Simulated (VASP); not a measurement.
# Gap of CaB6, level by level, part 3 of 6

Aim: compute the gap of CaB6 from the cheapest level upwards and hold each value against experiment. LASPH is on for some levels and off for others; the table marks which. The start is a cell from a database of measured crystal structures.

VASP 6.6.1, plane waves and PAW; the level of theory is named at each step.

So far, least gap on mesh and path (eV): step 2 (bands, level LDA) 0.0806; step 3 (bands, level PBEsol) 0.109; step 4 (bands, level PBE) 0.188.

The database entry behind the starting cell differs from later determinations by our own check (0.1 to 0.3 % short, old inner coordinate), so it need not match the best structure at ambient conditions.

### Step 5. Bands with r2SCAN

This step: r2SCAN; plane waves and PAW (Ca_sv, B) (VASP 6.6.1).

r2SCAN adds the kinetic-energy density, costs more than a GGA and is run with LASPH.

INCAR reads:

```
SYSTEM = CaB6
PREC = Accurate
ENCUT = 420
EDIFF = 1E-06
NELM = 100
ISMEAR = 0
SIGMA = 0.02
LREAL = .FALSE.
ALGO = Normal
METAGGA = R2SCAN
LASPH = .TRUE.
NBANDS = 32
LORBIT = 11
LWAVE = .FALSE.
LCHARG = .FALSE.
KPAR = 8
```

POSCAR reads:

```
CaB6
1.0
    4.1450000000      0.0000000000      0.0000000000
    0.0000000000      4.1450000000      0.0000000000
    0.0000000000      0.0000000000      4.1450000000
Ca B
1 6
Direct
    0.5000000000      0.5000000000      0.5000000000
    0.0000000000      0.0000000000      0.2930000000
    0.0000000000      0.0000000000      0.7070000000
    0.2930000000      0.0000000000      0.0000000000
    0.7070000000      0.0000000000      0.0000000000
    0.0000000000      0.2930000000      0.0000000000
    0.0000000000      0.7070000000      0.0000000000
```

KPOINTS reads:

```
Automatic mesh
0
Gamma
4 4 4
0 0 0
```

KPOINTS_OPT reads:

```
Line mode
12
Line-mode
Reciprocal
  0.00000000   0.00000000   0.00000000 GAMMA
  0.00000000   0.50000000   0.00000000 X

  0.00000000   0.50000000   0.00000000 X
  0.50000000   0.50000000   0.00000000 M

  0.50000000   0.50000000   0.00000000 M
  0.00000000   0.00000000   0.00000000 GAMMA

  0.00000000   0.00000000   0.00000000 GAMMA
  0.50000000   0.50000000   0.50000000 R

  0.50000000   0.50000000   0.50000000 R
  0.00000000   0.50000000   0.00000000 X

  0.50000000   0.50000000   0.00000000 M
  0.50000000   0.50000000   0.50000000 R
```

PAW data sets: Ca_sv and B (PBE family, release 64).

The run is started by

```sh
> mpirun -np 8 vasp_std
```

Numbers of over 12 decimals in the logs are rounded to 6 here.

The log of the run:

```text
[banner, memory and clock lines left out]
running    8 mpi-ranks, on    1 nodes
[...]
[... a notice as in an earlier step ...]

 [... a notice as in an earlier step ...]

 LDA part: xc-table for (None), standard interpolation
 POSCAR, INCAR and KPOINTS ok, starting setup
[...]
entering main loop
       N       E                     dE             d eps       ncg     rms          rms(c)
DAV:   1     0.116142652727E+03    0.11614E+03   -0.11236E+04   640   0.718E+02
DAV:   2    -0.552594024316E+02   -0.17140E+03   -0.16225E+03   752   0.212E+02
DAV:   3    -0.635439656698E+02   -0.82846E+01   -0.81819E+01  1048   0.402E+01
DAV:   4    -0.637116996727E+02   -0.16773E+00   -0.16749E+00   848   0.412E+00
[...]
DAV:  12    -0.542874250733E+02    0.44744E-06   -0.23205E-05   896   0.201E-02    0.774E-03
DAV:  13    -0.542874263400E+02   -0.12667E-05   -0.26743E-06   752   0.934E-03    0.204E-03
DAV:  14    -0.542874259435E+02    0.39652E-06   -0.25036E-07   440   0.238E-03
   1 F= -.54287426E+02 E0= -.54287426E+02  d E =-.156435E-24
 Start KPOINTS_OPT (optional k-point list driver)
k-point batch [1-10\72]
       N       E                     dE             ncg
DAV:   1    -0.388333550468E+03   -0.26743E+04      640
DAV:   2    -0.202161441116E+04   -0.16333E+04      736
DAV:   3    -0.209294644528E+04   -0.71332E+02     1072
DAV:   4    -0.209441753702E+04   -0.14711E+01      824
DAV:   5    -0.209442264165E+04   -0.51046E-02      784
DAV:   6    -0.209442274518E+04   -0.10354E-03      800
DAV:   7    -0.209442274685E+04   -0.16658E-05      704
DAV:   8    -0.209442274691E+04   -0.59262E-07      504
[...]
k-point batch [71-72\72]
       N       E                     dE             ncg
DAV:   1     0.706810412963E+04   -0.18842E+04      128
DAV:   2     0.670783926331E+04   -0.36026E+03      168
DAV:   3     0.669104653651E+04   -0.16793E+02      184
DAV:   4     0.669087748950E+04   -0.16905E+00      152
DAV:   5     0.669087592350E+04   -0.15660E-02      144
DAV:   6     0.669087589509E+04   -0.28409E-04      160
DAV:   7     0.669087589460E+04   -0.48791E-06      136
```

The job ended after 38 s (8 MPI ranks of AMD EPYC 9R45, shared host; peak memory 1.4 GiB; 5 min of CPU time).

Parts of OUTCAR (step 5):

```text
  Total        0.6293528      0.6293528      0.6293528      0.0000000      0.0000000     -0.0000000
  in kB       14.1589527     14.1589527     14.1589527      0.0000000      0.0000000     -0.0000000
  external PRESSURE =      14.1589527 kB  Pullay stress =       0.0000000 kB

 POSITION                                       TOTAL-FORCE (eV/Angst)
 -----------------------------------------------------------------------------------
      2.07250      2.07250      2.07250         0.000000      0.000000      0.000000
      0.00000      0.00000      1.21448         0.000000     -0.000000      1.304062
      0.00000      0.00000      2.93052        -0.000000     -0.000000     -1.304062
      1.21448      0.00000      0.00000         1.304062     -0.000000      0.000000
      2.93052      0.00000      0.00000        -1.304062      0.000000      0.000000
      0.00000      1.21448      0.00000        -0.000000      1.304062      0.000000
      0.00000      2.93052      0.00000         0.000000     -1.304062      0.000000
 -----------------------------------------------------------------------------------
    total drift:                                0.000000      0.000000      0.000000

  FREE ENERGIE OF THE ION-ELECTRON SYSTEM (eV)
  ---------------------------------------------------
  free  energy   TOTEN  =       -54.2874259435 eV

  energy  without entropy=      -54.2874259435  energy(sigma->0) =      -54.28742594

[... 2 parts as in an earlier step ...]

[... 1 further part left out ...]
[key lines of the parts left out:]
E-fermi :   4.6468
```

The electronic bands at the labelled points (eV, zero at the valence-band top; v1 is the highest filled band, c1 the lowest empty one):

| point | v4 | v3 | v2 | v1 | c1 | c2 | c3 | c4 |
| --- | --- | --- | --- | --- | --- | --- | --- | --- |
| Γ | -5.31 | -0.37 | -0.37 | -0.37 | 3.38 | 3.38 | 3.38 | 3.85 |
| 0.45 of the way | -3.54 | -1.42 | -1.42 | -0.22 | 1.46 | 4.04 | 4.04 | 4.18 |
| X | -2.43 | -2.43 | -1.59 | 0.00 | 0.29 | 3.65 | 3.65 | 4.27 |
| 0.55 of the way | -2.77 | -2.61 | -1.71 | -1.40 | 1.93 | 3.55 | 4.86 | 4.99 |
| M | -2.73 | -2.73 | -1.29 | -1.29 | 3.53 | 3.53 | 4.48 | 4.76 |
| 0.45 of the way | -2.98 | -2.68 | -2.01 | -1.38 | 2.49 | 2.72 | 4.53 | 4.54 |
| Γ | -5.31 | -0.37 | -0.37 | -0.37 | 3.38 | 3.38 | 3.38 | 3.85 |
| 0.45 of the way | -3.10 | -2.62 | -2.62 | -2.05 | 3.54 | 3.54 | 4.63 | 4.67 |
| R | -4.43 | -0.95 | -0.95 | -0.95 | 4.96 | 5.18 | 5.18 | 5.32 |
| 0.45 of the way | -3.60 | -2.46 | -2.32 | -1.14 | 3.56 | 4.53 | 4.72 | 4.99 |
| X | -2.43 | -2.43 | -1.59 | 0.00 | 0.29 | 3.65 | 3.65 | 4.27 |
| jump to M | -2.73 | -2.73 | -1.29 | -1.29 | 3.53 | 3.53 | 4.48 | 4.76 |
| 0.55 of the way | -3.82 | -2.59 | -1.03 | -1.03 | 4.84 | 4.91 | 4.94 | 4.94 |
| R | -4.43 | -0.95 | -0.95 | -0.95 | 4.96 | 5.18 | 5.18 | 5.32 |

Of the projections kept (Ca, B), the largest for each band there; the rest of the weight can lie on other orbitals:

| point | v4 | v3 | v2 | v1 | c1 | c2 | c3 | c4 |
| --- | --- | --- | --- | --- | --- | --- | --- | --- |
| Γ | B 0.97 | B 0.92 | B 0.92 | B 0.92 | B 1.00 | B 1.00 | B 1.00 | Ca 0.86 |
| X | B 0.98 | B 0.98 | B 0.99 | B 1.00 | Ca 0.51 | Ca 0.62 | Ca 0.62 | Ca 1.00 |
| M | B 0.91 | B 0.91 | B 1.00 | B 1.00 | B 0.92 | B 0.92 | Ca 0.94 | Ca 0.78 |
| Γ | B 0.97 | B 0.92 | B 0.92 | B 0.92 | B 1.00 | B 1.00 | B 1.00 | Ca 0.86 |
| R | B 0.95 | B 1.00 | B 1.00 | B 1.00 | Ca 1.00 | Ca 1.00 | Ca 1.00 | Ca 0.92 |
| X | B 0.98 | B 0.98 | B 0.99 | B 1.00 | Ca 0.51 | Ca 0.62 | Ca 0.62 | Ca 1.00 |

The gap is 0.29 eV, direct at X. Against LDA that is +0.21 eV; this run took 3.6 times the core time. The gap lies -0.86 eV from the measured 1.15 eV.

### Step 6. Bands with TB-mBJ

This step: TB-mBJ; plane waves and PAW (Ca_sv, B) (VASP 6.6.1).

TB-mBJ is a local potential fitted to gaps: it costs far less than a hybrid but gives no energy.

Changes to INCAR since step 5:

```diff
@@ -4,3 +4,3 @@
 EDIFF = 1E-06
-NELM = 100
+NELM = 150
 ISMEAR = 0
@@ -9,3 +9,3 @@
 ALGO = Normal
-METAGGA = R2SCAN
+METAGGA = MBJ
 LASPH = .TRUE.
```

POSCAR is that of step 5.

KPOINTS is that of step 5.

KPOINTS_OPT is that of step 5.

The run is started by

```sh
> mpirun -np 8 vasp_std
```

The log of the run:

```text
[... set-up lines as in an earlier step ...]
 entering main loop
       N       E                     dE             d eps       ncg     rms          rms(c)
DAV:   1     0.206773326188E+03    0.20677E+03   -0.10840E+04   640   0.695E+02
DAV:   2     0.426425431849E+02   -0.16413E+03   -0.15535E+03   752   0.204E+02
DAV:   3     0.344940928837E+02   -0.81485E+01   -0.80211E+01  1072   0.380E+01
DAV:   4     0.342996479309E+02   -0.19444E+00   -0.19412E+00   832   0.421E+00
[...]
DAV:  41     0.454199599674E+02   -0.23280E-05   -0.36875E-12   344   0.131E-05    0.247E-06
DAV:  42     0.454199585333E+02   -0.14340E-05   -0.49741E-12   344   0.526E-06    0.642E-07
DAV:  43     0.454199582683E+02   -0.26508E-06   -0.47652E-12   344   0.296E-06
   1 F= 0.45419958E+02 E0= 0.45419958E+02  d E =-.154597E-28
 Start KPOINTS_OPT (optional k-point list driver)
k-point batch [1-10\72]
       N       E                     dE             ncg
DAV:   1    -0.405554497516E+03   -0.26915E+04      640
DAV:   2    -0.198572994102E+04   -0.15802E+04      736
DAV:   3    -0.205492063659E+04   -0.69191E+02     1088
DAV:   4    -0.205587555733E+04   -0.95492E+00      824
DAV:   5    -0.205588011961E+04   -0.45623E-02      800
DAV:   6    -0.205588023028E+04   -0.11067E-03      792
DAV:   7    -0.205588023240E+04   -0.21144E-05      728
DAV:   8    -0.205588023247E+04   -0.75841E-07      536
[...]
k-point batch [71-72\72]
       N       E                     dE             ncg
DAV:   1     0.706406165176E+04   -0.18883E+04      128
DAV:   2     0.671426035862E+04   -0.34980E+03      168
DAV:   3     0.669799710685E+04   -0.16263E+02      200
DAV:   4     0.669782112615E+04   -0.17598E+00      144
DAV:   5     0.669781950136E+04   -0.16248E-02      152
DAV:   6     0.669781947103E+04   -0.30325E-04      152
DAV:   7     0.669781947042E+04   -0.60838E-06      128
```

Run time: 25 s. Hardware: 8 MPI ranks; peak memory 1.5 GiB; 3.3 min of CPU time.

From OUTCAR (step 6):

```text
  Total      -37.2499491    -37.2499491    -37.2499491     -0.0000000     -0.0000000     -0.0000000
  in kB     -838.0359736   -838.0359736   -838.0359736     -0.0000000     -0.0000000     -0.0000000
  external PRESSURE =    -838.0359736 kB  Pullay stress =       0.0000000 kB

 POSITION                                       TOTAL-FORCE (eV/Angst)
 -----------------------------------------------------------------------------------
      2.07250      2.07250      2.07250         0.000000      0.000000     -0.000000
      0.00000      0.00000      1.21448         0.000000      0.000000      1.272070
      0.00000      0.00000      2.93052        -0.000000      0.000000     -1.272070
      1.21448      0.00000      0.00000         1.272070      0.000000     -0.000000
      2.93052      0.00000      0.00000        -1.272070      0.000000     -0.000000
      0.00000      1.21448      0.00000         0.000000      1.272070     -0.000000
      0.00000      2.93052      0.00000        -0.000000     -1.272070     -0.000000
 -----------------------------------------------------------------------------------
    total drift:                                0.000000      0.000000      0.000000

  FREE ENERGIE OF THE ION-ELECTRON SYSTEM (eV)
  ---------------------------------------------------
  free  energy   TOTEN  =        45.4199582683 eV

  energy  without entropy=       45.4199582683  energy(sigma->0) =       45.41995827

[... 2 parts as in an earlier step ...]

[... 1 further part left out ...]
[key lines of the parts left out:]
E-fermi :   4.5941
```

This functional is a potential without an energy, so its energies, forces and stress mean nothing and are not read.

Electronic bands along the path, in eV, zero at the valence-band top; v1 is the highest filled band, c1 the lowest empty one:

| point | v4 | v3 | v2 | v1 | c1 | c2 | c3 | c4 |
| --- | --- | --- | --- | --- | --- | --- | --- | --- |
| Γ | -5.32 | -0.39 | -0.39 | -0.39 | 3.45 | 3.45 | 3.45 | 3.55 |
| 0.45 of the way | -3.63 | -1.34 | -1.34 | -0.24 | 1.52 | 3.76 | 3.76 | 3.85 |
| X | -2.27 | -2.27 | -1.84 | 0.00 | 0.45 | 3.28 | 3.28 | 3.66 |
| 0.55 of the way | -2.93 | -2.46 | -1.67 | -1.64 | 1.97 | 3.36 | 4.36 | 4.41 |
| M | -2.58 | -2.58 | -1.57 | -1.57 | 3.59 | 3.59 | 4.09 | 4.17 |
| 0.45 of the way | -2.90 | -2.85 | -1.90 | -1.31 | 2.42 | 2.71 | 3.92 | 4.02 |
| Γ | -5.32 | -0.39 | -0.39 | -0.39 | 3.45 | 3.45 | 3.45 | 3.55 |
| 0.45 of the way | -3.23 | -2.47 | -2.47 | -1.96 | 3.35 | 3.35 | 4.05 | 4.28 |
| R | -4.14 | -1.27 | -1.27 | -1.27 | 4.59 | 4.59 | 4.59 | 4.64 |
| 0.45 of the way | -3.54 | -2.53 | -2.43 | -1.43 | 3.40 | 4.00 | 4.17 | 4.49 |
| X | -2.27 | -2.27 | -1.84 | 0.00 | 0.45 | 3.28 | 3.28 | 3.66 |
| jump to M | -2.58 | -2.58 | -1.57 | -1.57 | 3.59 | 3.59 | 4.09 | 4.17 |
| 0.55 of the way | -3.58 | -2.74 | -1.33 | -1.33 | 4.31 | 4.38 | 4.42 | 4.42 |
| R | -4.14 | -1.27 | -1.27 | -1.27 | 4.59 | 4.59 | 4.59 | 4.64 |

Of the projections kept (Ca, B), the largest for each band there; the rest of the weight can lie on other orbitals:

| point | v4 | v3 | v2 | v1 | c1 | c2 | c3 | c4 |
| --- | --- | --- | --- | --- | --- | --- | --- | --- |
| Γ | B 0.97 | B 0.91 | B 0.91 | B 0.91 | B 1.00 | B 1.00 | B 1.00 | Ca 0.88 |
| X | B 0.98 | B 0.98 | B 0.99 | B 1.00 | Ca 0.56 | Ca 0.71 | Ca 0.71 | Ca 1.00 |
| M | B 0.90 | B 0.90 | B 1.00 | B 1.00 | B 0.92 | B 0.92 | Ca 0.96 | Ca 0.83 |
| Γ | B 0.97 | B 0.91 | B 0.91 | B 0.91 | B 1.00 | B 1.00 | B 1.00 | Ca 0.88 |
| R | B 0.95 | B 1.00 | B 1.00 | B 1.00 | Ca 0.93 | Ca 0.93 | Ca 0.93 | Ca 1.00 |
| X | B 0.98 | B 0.98 | B 0.99 | B 1.00 | Ca 0.56 | Ca 0.71 | Ca 0.71 | Ca 1.00 |

The gap is 0.45 eV, direct at X. Against LDA that is +0.37 eV; this run took 2.4 times the core time. The gap lies -0.70 eV from the measured 1.15 eV.

### Step 7. Bands with AM05

This step: AM05; plane waves and PAW (Ca_sv, B) (VASP 6.6.1).

AM05 is built from the electron gas and the surface model, and does well on lattice constants.

Changes to INCAR since step 6:

```diff
@@ -4,3 +4,3 @@
 EDIFF = 1E-06
-NELM = 150
+NELM = 100
 ISMEAR = 0
@@ -9,4 +9,3 @@
 ALGO = Normal
-METAGGA = MBJ
-LASPH = .TRUE.
+GGA = AM
 NBANDS = 32
```

POSCAR is that of step 6.

KPOINTS is that of step 6.

KPOINTS_OPT is that of step 6.

The run is started by

```sh
> mpirun -np 8 vasp_std
```

The log of the run:

```text
[... set-up lines as in an earlier step ...]
 entering main loop
       N       E                     dE             d eps       ncg     rms          rms(c)
DAV:   1     0.121757909371E+03    0.12176E+03   -0.10919E+04   640   0.696E+02
DAV:   2    -0.438980218071E+02   -0.16566E+03   -0.15687E+03   752   0.205E+02
DAV:   3    -0.516411636477E+02   -0.77431E+01   -0.76711E+01  1048   0.387E+01
DAV:   4    -0.517736236494E+02   -0.13246E+00   -0.13234E+00   848   0.374E+00
[...]
DAV:  12    -0.464125711673E+02    0.39651E-04   -0.12905E-04   784   0.569E-02    0.695E-03
DAV:  13    -0.464125761970E+02   -0.50297E-05   -0.13991E-05   744   0.167E-02    0.240E-03
DAV:  14    -0.464125757505E+02    0.44656E-06   -0.53454E-07   600   0.358E-03
   1 F= -.46412576E+02 E0= -.46412576E+02  d E =-.821613E-09
 Start KPOINTS_OPT (optional k-point list driver)
k-point batch [1-10\72]
       N       E                     dE             ncg
DAV:   1    -0.307626838638E+03   -0.25936E+04      640
DAV:   2    -0.185763687052E+04   -0.15500E+04      728
DAV:   3    -0.192598456748E+04   -0.68348E+02     1072
DAV:   4    -0.192736717192E+04   -0.13826E+01      832
DAV:   5    -0.192737161848E+04   -0.44466E-02      792
DAV:   6    -0.192737170232E+04   -0.83840E-04      808
DAV:   7    -0.192737170399E+04   -0.16784E-05      704
DAV:   8    -0.192737170405E+04   -0.57871E-07      496
[...]
k-point batch [71-72\72]
       N       E                     dE             ncg
DAV:   1     0.708229358383E+04   -0.18700E+04      128
DAV:   2     0.674065394777E+04   -0.34164E+03      168
DAV:   3     0.672462092283E+04   -0.16033E+02      200
DAV:   4     0.672446068319E+04   -0.16024E+00      152
DAV:   5     0.672445908562E+04   -0.15976E-02      136
DAV:   6     0.672445906027E+04   -0.25354E-04      160
DAV:   7     0.672445905981E+04   -0.46344E-06      128
```

Run time: 12 s. Hardware: 8 MPI ranks; peak memory 1.3 GiB; 94 s of CPU time.

Parts of OUTCAR (step 7):

```text
  Total        0.3395564      0.3395564      0.3395564      0.0000000      0.0000000      0.0000000
  in kB        7.6392188      7.6392188      7.6392188      0.0000000      0.0000000      0.0000000
  external PRESSURE =       7.6392188 kB  Pullay stress =       0.0000000 kB

 POSITION                                       TOTAL-FORCE (eV/Angst)
 -----------------------------------------------------------------------------------
      2.07250      2.07250      2.07250        -0.000000      0.000000     -0.000000
      0.00000      0.00000      1.21448        -0.000000     -0.000000      1.306732
      0.00000      0.00000      2.93052        -0.000000      0.000000     -1.306732
      1.21448      0.00000      0.00000         1.306732     -0.000000      0.000000
      2.93052      0.00000      0.00000        -1.306732      0.000000     -0.000000
      0.00000      1.21448      0.00000        -0.000000      1.306732      0.000000
      0.00000      2.93052      0.00000        -0.000000     -1.306732      0.000000
 -----------------------------------------------------------------------------------
    total drift:                                0.000000      0.000000      0.000000

  FREE ENERGIE OF THE ION-ELECTRON SYSTEM (eV)
  ---------------------------------------------------
  free  energy   TOTEN  =       -46.4125757505 eV

  energy  without entropy=      -46.4125757496  energy(sigma->0) =      -46.41257575

[... 2 parts as in an earlier step ...]

[... 1 further part left out ...]
[key lines of the parts left out:]
E-fermi :   4.5217
```

Electronic bands along the path, in eV, zero at the valence-band top; v1 is the highest filled band, c1 the lowest empty one:

| point | v4 | v3 | v2 | v1 | c1 | c2 | c3 | c4 |
| --- | --- | --- | --- | --- | --- | --- | --- | --- |
| Γ | -4.83 | -0.37 | -0.37 | -0.37 | 3.20 | 3.20 | 3.20 | 3.56 |
| 0.45 of the way | -3.24 | -1.34 | -1.34 | -0.22 | 1.30 | 3.78 | 3.78 | 3.88 |
| X | -2.28 | -2.28 | -1.45 | 0.00 | 0.15 | 3.39 | 3.39 | 3.93 |
| 0.55 of the way | -2.51 | -2.47 | -1.62 | -1.28 | 1.73 | 3.30 | 4.55 | 4.64 |
| M | -2.59 | -2.59 | -1.17 | -1.17 | 3.30 | 3.30 | 4.16 | 4.49 |
| 0.45 of the way | -2.78 | -2.44 | -1.91 | -1.30 | 2.26 | 2.51 | 4.19 | 4.20 |
| Γ | -4.83 | -0.37 | -0.37 | -0.37 | 3.20 | 3.20 | 3.20 | 3.56 |
| 0.45 of the way | -2.82 | -2.49 | -2.49 | -1.94 | 3.27 | 3.27 | 4.33 | 4.38 |
| R | -4.20 | -0.86 | -0.86 | -0.86 | 4.37 | 4.87 | 4.87 | 4.98 |
| 0.45 of the way | -3.38 | -2.30 | -2.09 | -1.04 | 3.29 | 4.22 | 4.34 | 4.68 |
| X | -2.28 | -2.28 | -1.45 | 0.00 | 0.15 | 3.39 | 3.39 | 3.93 |
| jump to M | -2.59 | -2.59 | -1.17 | -1.17 | 3.30 | 3.30 | 4.16 | 4.49 |
| 0.55 of the way | -3.62 | -2.37 | -0.93 | -0.93 | 4.52 | 4.62 | 4.62 | 4.62 |
| R | -4.20 | -0.86 | -0.86 | -0.86 | 4.37 | 4.87 | 4.87 | 4.98 |

Of the projections kept (Ca, B), the largest for each band there; the rest of the weight can lie on other orbitals:

| point | v4 | v3 | v2 | v1 | c1 | c2 | c3 | c4 |
| --- | --- | --- | --- | --- | --- | --- | --- | --- |
| Γ | B 0.97 | B 0.92 | B 0.92 | B 0.92 | B 1.00 | B 1.00 | B 1.00 | Ca 0.84 |
| X | B 0.98 | B 0.98 | B 0.98 | B 1.00 | Ca 0.52 | Ca 0.63 | Ca 0.63 | Ca 1.00 |
| M | B 0.91 | B 0.91 | B 1.00 | B 1.00 | B 0.91 | B 0.91 | Ca 0.94 | Ca 0.78 |
| Γ | B 0.97 | B 0.92 | B 0.92 | B 0.92 | B 1.00 | B 1.00 | B 1.00 | Ca 0.84 |
| R | B 0.94 | B 1.00 | B 1.00 | B 1.00 | Ca 1.00 | Ca 1.00 | Ca 1.00 | Ca 0.92 |
| X | B 0.98 | B 0.98 | B 0.98 | B 1.00 | Ca 0.52 | Ca 0.63 | Ca 0.63 | Ca 1.00 |

The gap is 0.15 eV, direct at X. Against LDA that is +0.07 eV; the cost is about the same. The gap lies -1.00 eV from the measured 1.15 eV.

(Part 3 of 6 ends here.)

[Lines on the potential files, build, host, timing and source positions are cut from VASP's logs without a mark.]

[Logs are printed without paths, hosts, clocks, repeated set-up lines and the standing remarks that a program may print on its own settings, such as how far it seeks lower states.]

[Hosts, paths, dates, database ids (printed as entryN), source tags and the programs' standing remarks are cut or masked in the printed files.]

[A measured line is paired with the nearest computed mode of its activity, which favours agreement.]

[In band tables of VASP the shares of atoms and orbitals are scaled to a sum of 1 inside the atoms' spheres.]
